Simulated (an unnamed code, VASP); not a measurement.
## Cross-check of V between VASP and the unnamed code

One calculation is typed for both programs; each brings its own data sets and cutoff. How far apart do they land?

Calculated with the unnamed code; plane waves, with VASP 6.6.1 beside it; single point at LDA.

### 1. Set-up

Symmetry: Im-3m, No. 229, cubic system. The conventional cell has a = 3.029 Å, b = 3.029 Å, c = 3.029 Å, α = 90.00°, β = 90.00°, γ = 90.00°. V has 8 V at 2.62 Å nearest.

As a file:

```cif
data_structure
_symmetry_space_group_name_H-M 'P 1'
_symmetry_Int_Tables_number 1
_cell_length_a 2.6229
_cell_length_b 2.6229
_cell_length_c 2.6229
_cell_angle_alpha 109.471
_cell_angle_beta 109.471
_cell_angle_gamma 109.471
_cell_volume 13.89
loop_
_atom_site_label
_atom_site_type_symbol
_atom_site_fract_x
_atom_site_fract_y
_atom_site_fract_z
_atom_site_occupancy
V1 V 0.00000 0.00000 0.00000 1
```

### 2. VASP: single point, LDA

With cell and atoms fixed, the geometry can't cause a difference; cores, projectors, grids and the points listed under the comparison can.

Lines of VASP's logs that name or quote its potential files are left out.

File run.py:

```python
import numpy as np
from ase.calculators.vasp import Vasp
from ase.io import read
from ase.dft.bandgap import bandgap

atoms = read('structure.vasp')

calc = Vasp(
    xc='lda',
    pp='LDA',
    prec='Accurate',
    encut=400,
    ediff=1e-06,
    nelm=100,
    ismear=-1,
    sigma=0.05,
    lreal=False,
    algo='Normal',
    nbands=15,
    ispin=2,
    lasph=True,
    lmaxmix=4,
    lorbit=11,
    lwave=False,
    lcharg=False,
    kpar=2,
    isif=2,
    pp_version='64',
    setups={'V': '_sv'},
    kpts=(18, 18, 18),
    gamma=True,
    txt='vasp.out',
    magmom=[2.0],
)
atoms.calc = calc

print("energy (eV):", round(atoms.get_potential_energy(), 6))
print("Fermi level (eV):", round(calc.get_fermi_level(), 4))
print("forces (eV/A):")
print(np.round(atoms.get_forces(), 4))
print("stress (GPa, Voigt, tension positive):", np.round(atoms.get_stress() * 160.21766, 3))
print("magnetic moment (muB):", round(atoms.get_magnetic_moment(), 3))
gap, p1, p2 = bandgap(calc, direct=False)
print("gap on the mesh (eV):", round(gap, 4))
```

File structure.vasp:

```
V
1.0
   -1.5143500000      1.5143500000      1.5143500000
    1.5143500000     -1.5143500000      1.5143500000
    1.5143500000      1.5143500000     -1.5143500000
V
1
Direct
    0.0000000000      0.0000000000      0.0000000000
```

Potentials, in the order of the species: V_sv (LDA family, release 64).

Launch:

```console
$ export ASE_VASP_COMMAND="mpirun -np 2 vasp_std"
$ python run.py
```

Numbers of over 12 decimals in the logs are rounded to 6 here.

What it wrote:

```text
energy (eV): -9.87152
Fermi level (eV): 9.1085
forces (eV/A):
[[ 0. -0.  0.]]
stress (GPa, Voigt, tension positive): [18.879 18.879 18.879 -0.    -0.    -0.   ]
magnetic moment (muB): 0.001
gap on the mesh (eV): 0.0
```

The INCAR that ASE wrote:

```
ENCUT = 400.000000
SIGMA = 0.050000
EDIFF = 1.00e-06
ALGO = Normal
PREC = Accurate
ISIF = 2
ISMEAR = -1
ISPIN = 2
KPAR = 2
LMAXMIX = 4
LORBIT = 11
NBANDS = 15
NELM = 100
MAGMOM = 1*2.0000
LASPH = .TRUE.
LCHARG = .FALSE.
LWAVE = .FALSE.
LREAL = .FALSE.
```

ASE turned this into the KPOINTS:

```
KPOINTS created by Atomic Simulation Environment
0
Gamma
18 18 18
0 0 0
```

Parts of OUTCAR (step 2):

```text
ion  position               nearest neighbor table
   1  0.000  0.000  0.000-

  LATTYP: Found a body centered cubic cell.
 ALAT       =     3.0287000000

 Subroutine GETGRP returns: Found 48 space group operations
 (whereof 48 operations were pure point group operations)

The static configuration has the point symmetry O_h .

 Found    195 irreducible k-points:

   k-points           NKPTS =    195   k-points in BZ     NKDIM =    195   number of bands    NBANDS=     15

   dimension x,y,z NGX =    18 NGY =   18 NGZ =   18
   dimension x,y,z NGXF=    36 NGYF=   36 NGZF=   36

   ENCUT  =  400.0 eV  29.40 Ry    5.42 a.u.   4.28  4.28  4.28*2*pi/ulx,y,z

   NELECT =      13.0000    total number of electrons

 k-points in reciprocal lattice and weights: KPOINTS created by Atomic Simulation Env
   0.00000000  0.00000000  0.00000000       0.000
   0.05555556  0.00000000  0.00000000       0.002
   0.11111111  0.00000000  0.00000000       0.002
   0.16666667  0.00000000  0.00000000       0.002
   0.22222222  0.00000000  0.00000000       0.002
   0.27777778  0.00000000  0.00000000       0.002
   0.33333333  0.00000000  0.00000000       0.002
   0.38888889  0.00000000  0.00000000       0.002
   0.44444444  0.00000000  0.00000000       0.002
[...]
0.50000000  0.50000000  0.44444444       0.002
   0.50000000  0.50000000  0.50000000       0.000

 average (electrostatic) potential at core
       1 -70.9901

 E-fermi :   9.1085

 spin component 1
 k-point     1 :       0.0000    0.0000    0.0000
  band No.  band energies     occupation
      1     -53.8778      1.00000
      2     -27.6379      1.00000
      3     -27.6379      1.00000
      4     -27.6379      1.00000
      5       2.6519      1.00000
      6       9.4884      0.00050
      7       9.4884      0.00050
      8       9.4884      0.00050
      9      11.4049      0.00000
     10      11.4049      0.00000
    ...

 k-point     2 :       0.0556    0.0000    0.0000
  band No.  band energies     occupation
      1     -53.8721      1.00000
      2     -27.6638      1.00000
      3     -27.6457      1.00000
      4     -27.6380      1.00000
      5       2.7738      1.00000
      6       9.4375      0.00139
      7       9.4786      0.00061
      8       9.5749      0.00009
      9      11.3462      0.00000
     10      11.4083      0.00000
    ...

 k-point     3 :       0.1111    0.0000    0.0000
  band No.  band energies     occupation
      1     -53.8560      1.00000
      2     -27.7397      1.00000
      3     -27.6690      1.00000
      4     -27.6380      1.00000
      5       3.1298      1.00000
      6       9.2938      0.02401
      7       9.4326      0.00153
      8       9.8277      0.00000
      9      11.2098      0.00000
     10      11.4200      0.00000
    ...

 k-point     4 :       0.1667    0.0000    0.0000
  band No.  band energies     occupation
    ...
      2     -27.8562      1.00000
      3     -27.7049      1.00000
      4     -27.6393      1.00000
      5       3.6881      1.00000
      6       9.0805      0.63649
      7       9.3177      0.01502
      8      10.2307      0.00000
      9      11.0922      0.00000
     10      11.4436      0.00000
     11      27.3116      0.00000
    ...

 k-point     5 :       0.2222    0.0000    0.0000
  band No.  band energies     occupation
    ...
      2     -27.9956      1.00000
      3     -27.7488      1.00000
      4     -27.6406      1.00000
      5       4.3857      1.00000
      6       8.8301      0.99620
      7       9.1513      0.29811
      8      10.7558      0.00000
      9      11.0702      0.00000
     10      11.4839      0.00000
     11      25.7633      0.00000
    ...

 k-point     6 :       0.2778    0.0000    0.0000
  band No.  band energies     occupation
    ...
      3     -27.7947      1.00000
      4     -27.6416      1.00000
      5       5.1059      1.00000
      6       8.5758      0.99998
      7       9.0590      0.72900
      8      11.1418      0.00000
      9      11.3600      0.00000
     10      11.5409      0.00000
     11      24.0007      0.00000
     12      26.9871      0.00000
    ...

  Total       -1.6368845     -1.6368845     -1.6368845      0.0000000      0.0000000      0.0000000
  in kB     -188.7947161   -188.7947161   -188.7947161      0.0000000      0.0000000      0.0000000
  external PRESSURE =    -188.7947161 kB  Pullay stress =       0.0000000 kB

  energy-cutoff  :      400.00
  volume of cell :       13.89
      direct lattice vectors                 reciprocal lattice vectors
    -1.514350000  1.514350000  1.514350000     0.000000000  0.330174662  0.330174662
     1.514350000 -1.514350000  1.514350000     0.330174662  0.000000000  0.330174662
     1.514350000  1.514350000 -1.514350000     0.330174662  0.330174662  0.000000000

 POSITION                                       TOTAL-FORCE (eV/Angst)
 -----------------------------------------------------------------------------------
      0.00000      0.00000      0.00000         0.000000     -0.000000      0.000000
 -----------------------------------------------------------------------------------
    total drift:                                0.000000     -0.000000      0.000000

  FREE ENERGIE OF THE ION-ELECTRON SYSTEM (eV)
  ---------------------------------------------------
  free  energy   TOTEN  =        -9.8791476261 eV

  energy  without entropy=       -9.8638920728  energy(sigma->0) =       -9.87151985

 total charge
# of ion       s       p       d       tot
------------------------------------------
    1        2.336   6.207   3.083  11.626

 magnetization (x)
# of ion       s       p       d       tot
------------------------------------------
    1        0.000   0.000   0.001   0.001

[... 6 further parts left out ...]
```

At this level the cell is under a tension of 18.9 GPa, so at these settings it is away from equilibrium.

### 3. The unnamed code: single point, LDA

The unnamed code runs on its default PAW (the set named soft_2) files.

The same cell, functional (in two slightly different forms), mesh and smearing now go to the unnamed code, which takes its cutoff from its data sets.

File input.yaml:

```yaml
crystal:
  lattice:
    - [-1.51435, 1.51435, 1.51435]
    - [1.51435, -1.51435, 1.51435]
    - [1.51435, 1.51435, -1.51435]
  atoms:
    - { symbol: V, position: [0.0, 0.0, 0.0], spin: 2.0 }
hamiltonian:
  xc: lda
  pseudopotentials: { kind: paw }
magnetization:
  spin_polarized: true
kpoints:
  mp_grid: { grid: [18, 18, 18] }
scf:
  occupations: { method: fermi_dirac, width: 0.05 }
  n_extra_bands: 7
output:
  forces: true
  stress: true
  eigenvalues: true
```

Launch:

```console
$ dft run input.yaml --threads 2 --pin off --max-ram 4608MiB --backend cpu --events-out ev --progress --plain --runs-dir out
```

What it wrote:

```text
scf.n_extra_bands = 7 over 7 filled bands (N_el = 13.0): the run solves 14 bands
Engine: dft, aarch64-unknown-linux-gnu
Pseudopotentials: kind: paw
Pseudopotential: V, paw, valence charge 13, recommended cutoff 420 eV (normal), V.paw
Functional definition: SPW92
  exchange = slater_x
  correlation = pw_c
Crystal: 1 atoms, lattice volume = 13.891 Å³
Basis set: ecut = 420 eV, 249 PW (Γ)
Bands: 14, of which v1, the nominal top of the filled ones, is band 7 counted from 1 (6 counted from 0)
Symmetry: 48 space group operations
Space group: Im-3m (ITA 229), of the structure as read, at distance tolerance 2.4e-5 Å
Magnetic group: BNS 229.140 (UNI 1642), of the structure as read, at distance tolerance 2.4e-5 Å
k-points: 195 of 5832
Non-local potential: V, projectors of the file, l = 0: 3, l = 1: 2, l = 2: 3, l = 3: 1
PAW form: soft (Blöchl's): semilocal exchange-correlation on the pseudo side does not see the compensation charge
PAW frozen core: V, regenerated for the run's functional, and the local potential with it (the file was generated under x = pbe(κ = 0.804, μ = 0.219515), c = pbe(β = 0.066725))
PAW one-centre angular grid: V, 590 points (default); XC on 64 Gauss nodes
Initial density: superposition of atomic densities (chi_scale 0.1, normalization cell)
Starting moments: Σ|m| = 2 μB on 1 of 1 site
Initial wavefunctions: pseudopotential atomic-orbital guess
Functional: x = slater, c = lda
SCF iter   1: F=—  HF=-2861.709967 eV  |F-HF|=—  |Δ(HF+E_count)|=         —  Δρ=1.92e-1 (↑1.92e-1 ↓8.69e-2)  dr2=1.92e0  dr2_m=2.34e0  M=0.256 μB ∫|m|=0.256 μB  β_m=0.30  ethr=3.10e-3  ⟨swp⟩=4.4  Hψ=24453  notcnv=0
Mixer restart at iter 1: flushing history
preconditioner: auto → none  [metal: Δε(μ)=0.003 eV  Ē_g=12.233 eV  σ=0.050 eV  W_gap=0.02  n_scr=0 (ndim 8)  ℏωp=22.3 eV  f_vac=0.000  D(μ)=1.39/eV (n_scr^D=18)]
SCF iter   2: F=—  HF=-2860.297876 eV  |F-HF|=—  |Δ(HF+E_count)|=    1.41e0  Δρ=9.72e-2 (↑9.72e-2 ↓8.40e-2)  dr2=6.61e-2  dr2_m=1.03e0  M=0.310 μB ∫|m|=0.310 μB  β_m=0.44  ethr=3.10e-3  ⟨swp⟩=3.0  Hψ=13314  notcnv=0  defer=677
SCF iter   3: F=—  HF=-2860.287476 eV  |F-HF|=—  |Δ(HF+E_count)|=   1.04e-2  Δρ=3.97e-2 (↑3.79e-2 ↓3.97e-2)  dr2=1.13e-3  dr2_m=1.91e-1  M=0.235 μB ∫|m|=0.235 μB  β_m=0.58  ethr=5.08e-4  ⟨swp⟩=2.1  Hψ=7766  notcnv=0  defer=676
SCF iter   4: F=—  HF=-2860.379554 eV  |F-HF|=—  |Δ(HF+E_count)|=   9.21e-2  Δρ=6.42e-3 (↑5.30e-3 ↓6.42e-3)  dr2=2.88e-3  dr2_m=3.64e-3  M=0.088 μB ∫|m|=0.088 μB  β_m=0.79  ethr=8.69e-6  ⟨swp⟩=2.0  Hψ=10240  notcnv=0  defer=676
SCF iter   5: F=—  HF=-2860.381426 eV  |F-HF|=—  |Δ(HF+E_count)|=   1.87e-3  Δρ=2.13e-3 (↑7.78e-4 ↓2.13e-3)  dr2=7.91e-4  dr2_m=1.28e-4  M=0.002 μB ∫|m|=0.002 μB  β_m=0.90  ethr=8.69e-6  ⟨swp⟩=2.4  Hψ=9676  notcnv=0  defer=674
SCF iter   6: F=—  HF=-2860.382276 eV  |F-HF|=—  |Δ(HF+E_count)|=   8.50e-4  Δρ=7.33e-4 (↑7.33e-4 ↓3.49e-4)  dr2=9.20e-5  dr2_m=1.80e-5  M=0.007 μB ∫|m|=0.007 μB  β_m=0.95  ethr=6.08e-6  ⟨swp⟩=1.7  Hψ=6320  notcnv=0  defer=674
SCF iter   7: F=—  HF=-2860.382307 eV  |F-HF|=—  |Δ(HF+E_count)|=   3.10e-5  Δρ=2.47e-4 (↑2.47e-4 ↓1.08e-4)  dr2=4.33e-6  dr2_m=3.56e-6  M=0.002 μB ∫|m|=0.002 μB  β_m=0.93  ethr=7.08e-7  ⟨swp⟩=2.2  Hψ=6953  notcnv=0  defer=674
SCF iter   8: F=—  HF=-2860.382308 eV  |F-HF|=—  |Δ(HF+E_count)|=   6.74e-7  Δρ=4.48e-5 (↑4.48e-5 ↓1.34e-5)  dr2=3.96e-7  dr2_m=4.26e-8  M=0.000 μB ∫|m|=0.000 μB  β_m=0.96  ethr=3.33e-8  ⟨swp⟩=1.8  Hψ=6293  notcnv=0  defer=674
SCF iter   9: F=—  HF=-2860.382308 eV  |F-HF|=—  |Δ(HF+E_count)|=   1.20e-7  Δρ=8.36e-6 (↑8.36e-6 ↓2.92e-6)  dr2=6.09e-9  dr2_m=3.55e-9  M=0.000 μB ∫|m|=0.000 μB  β_m=0.98  ethr=3.04e-9  ⟨swp⟩=2.3  Hψ=7036  notcnv=0  defer=674
SCF iter  10: F=—  HF=-2860.382308 eV  |F-HF|=—  |Δ(HF+E_count)|=   1.81e-9  Δρ=7.31e-7 (↑7.31e-7 ↓2.88e-7)  dr2=3.48e-11  dr2_m=3.04e-11  M=0.000 μB ∫|m|=0.000 μB  β_m=0.99  ethr=4.68e-11  ⟨swp⟩=2.2  Hψ=6901  notcnv=0  defer=674
SCF iter  11: F=-2860.382308 eV  HF=-2860.382308 eV  |F-HF|=4.55e-13  |Δ(HF+E_count)|=  4.55e-13  Δρ=3.61e-8 (↑3.61e-8 ↓2.19e-8)  dr2=4.19e-13  dr2_m=1.20e-14  M=-0.000 μB ∫|m|=0.000 μB  ethr=1.00e-12  ⟨swp⟩=4.7  Hψ=19166  notcnv=0
SCF 1 converged in 11 iterations: F = -2860.382308 eV  dr2 = 4.19e-13
  greatest PAW one-centre occupation: 1.000 electrons in one spin orbital (limit 2), on the V atom at site 0 (counted from 0), in its partial waves of l = 0
WARN: the starting moments were not kept: the SCF closed with an absolute magnetisation of 3.2e-7 μB, where they sum to 2 μB in size (1 site). That is at most 0.1 of that sum. Measured as dr2_m measures the in/out step, that magnetisation stands 5.2e-14 eV from none, at or under the dr2_threshold of 1.0e-7 eV: it is no larger than a step whose dr2_m would equal this threshold. The system may hold no moment; this SCF  [...]
SCF converged after 11 iterations
Magnetization: -0.0000 μB (6.5000 up, 6.5000 down)
Absolute magnetization: 0.0000 μB (∫|ρ↑−ρ↓|, with the PAW one-centre terms)
Spin contamination: 0.0000 ħ² per cell (⟨S²⟩ above its minimum at these occupations)
Per-site moments (μB) at R_I (Å): [(-2.5437147213648974e-7, 1.081959)]
Free energy (F): -2860.382308 eV
Harris-Foulkes:  -2860.382308 eV  (|F-HF|=4.55e-13)
Internal energy: -2860.367067 eV  (E = F + TS)
E sigma→0 (E₀):  -2860.374687 eV
Entropy (-TS):   -0.015240 eV (-15.240 meV/atom)
Fermi energy:    15.617735 eV
--- Per-component energies (eV) ---
  E_band       = -153.473600
  E_kinetic    = 335.267783
  E_local      = -920.152349  (includes V_loc(G=0)·N_el)
  E_nonlocal   = -40.925187
  E_hartree    = 417.489524
  E_xc         = -129.014036
  E_vxc        = -164.458608  (∫ρ·V_xc dr)
  E_paw        = -1061.329387  (= ΣΔE_a)
  E_vpaw       = -198.184500  (= ΣTr[D̂ρ^β])
  E_aug_tail   = 0.000240  (compensation charges beyond the density's cutoff)
  E_ewald      = -1462.049804
  E_core_change = 0.346150  (= ΣΔE_core)
  E_smearing   = -0.015240  (= −TS)
  E_closure    = -0.000000  (closes the sum)
  Σ components = -2860.382308   (vs F -2860.382308, Δ=0.00e0)
--- Forces (eV/Å), atoms counted from 1 ---
  atom   1  V      0.00000000    -0.00000000    -0.00000000
  max |Σ_I F_I| component: 1.15e-31 eV/Å
--- Stress (GPa, compression-positive) ---
      -17.860897       0.000000       0.000000
        0.000000     -17.860897       0.000000
       -0.000000      -0.000000     -17.860897
  P = ⅓ Tr σ = -17.8609 GPa (-178.609 kbar)
--- Band table (eV; the first three rows and the last of 390) ---
  k-point 0 ↑: bands = [... 3 lower, -21.1581, 9.1537, 15.9993, 15.9993, 15.9993, 17.9189, 17.9189, 35.9894, ... 3 higher]
  k-point 1 ↑: bands = [... 3 lower, -21.1582, 9.2753, 15.9484, 15.9894, 16.0856, 17.8600, 17.9220, 35.7369, ... 3 higher]
  k-point 2 ↑: bands = [... 3 lower, -21.1587, 9.6305, 15.8045, 15.9436, 16.3393, 17.7237, 17.9339, 34.9973, ... 3 higher]
  k-point 194 ↓: bands = [... 3 lower, -21.7343, 12.7396, 12.7396, 19.2087, 19.2087, 19.2087, 25.5416, 25.5416, ... 3 higher]
```

Elapsed: 4.7 s, on 2 threads of Arm Neoverse V1, shared host; peak memory 0.33 GiB.

The column dr2 measures how far the density is from self-consistency, as an energy; F and HF (Harris–Foulkes) agree once it is small.

The run ends at a pressure of -17.86 GPa.

### 4. Side by side

Known differences besides the potentials themselves: the two LDA forms differ slightly; the cutoff is 420 eV in the unnamed code and 400 eV in VASP. Total energies have different zeros and are not compared.

Compared:

| quantity | unnamed code | VASP | difference |
| --- | --- | --- | --- |
| pressure (GPa) | -17.86 | -18.88 | +1.02 |
| pressure without the unnamed code's Pulay correction (GPa) | -17.93 | -18.88 | +0.95 |

The unnamed code's pressure holds a Pulay correction of 0.07 GPa; VASP's holds none.

### 5. Other set-ups

Further runs change the set-up of one program: the unnamed code's method, potentials or start, or VASP's data sets, cutoff or form of LDA. The table gives the unnamed code less VASP for each quantity, since a change that brings one quantity closer may part another.

| run | pressure (GPa) | pressure without the unnamed code's Pulay correction (GPa) |
| --- | --- | --- |
| as above | 1.0 | 0.95 |
| cores kept as stored | 1.1 | 1.0 |
| unnamed code's all-electron LAPW method | 1.0 |  |
| unnamed code's larger PAW set (cutoff 930 eV) | 1.1 |  |
| norm-conserving potentials (cutoff 1143 eV) | 1.1 |  |

Wall times of the further runs, in the table's order: the unnamed code 4.4 s, the unnamed code 23 s, the unnamed code 7.7 s and the unnamed code 12 s, on 2 threads of Arm Neoverse V1, shared host.

### 6. What came out

| Property | Result |
| --- | --- |
| difference in pressure (single point, LDA) | 1.0 GPa |

**Reading.** The difference in pressure is 1.0 GPa (single point, LDA), at about the 1 GPa picked in this series as the mark of a large difference. For single point, LDA, no further run moves any of the tabulated differences by more than a quarter of its size. Such differences can come from data sets, numerical settings and the points named under the comparisons, not from the functional's error against experiment.

[Lines on the potential files, build, host, timing and source positions are cut from VASP's logs without a mark.]

[Logs are printed without paths, hosts, clocks, repeated set-up lines and the standing remarks that a program may print on its own settings, such as how far it seeks lower states.]

[Hosts, paths, dates, database ids (printed as entryN), source tags and the programs' standing remarks are cut or masked in the printed files.]
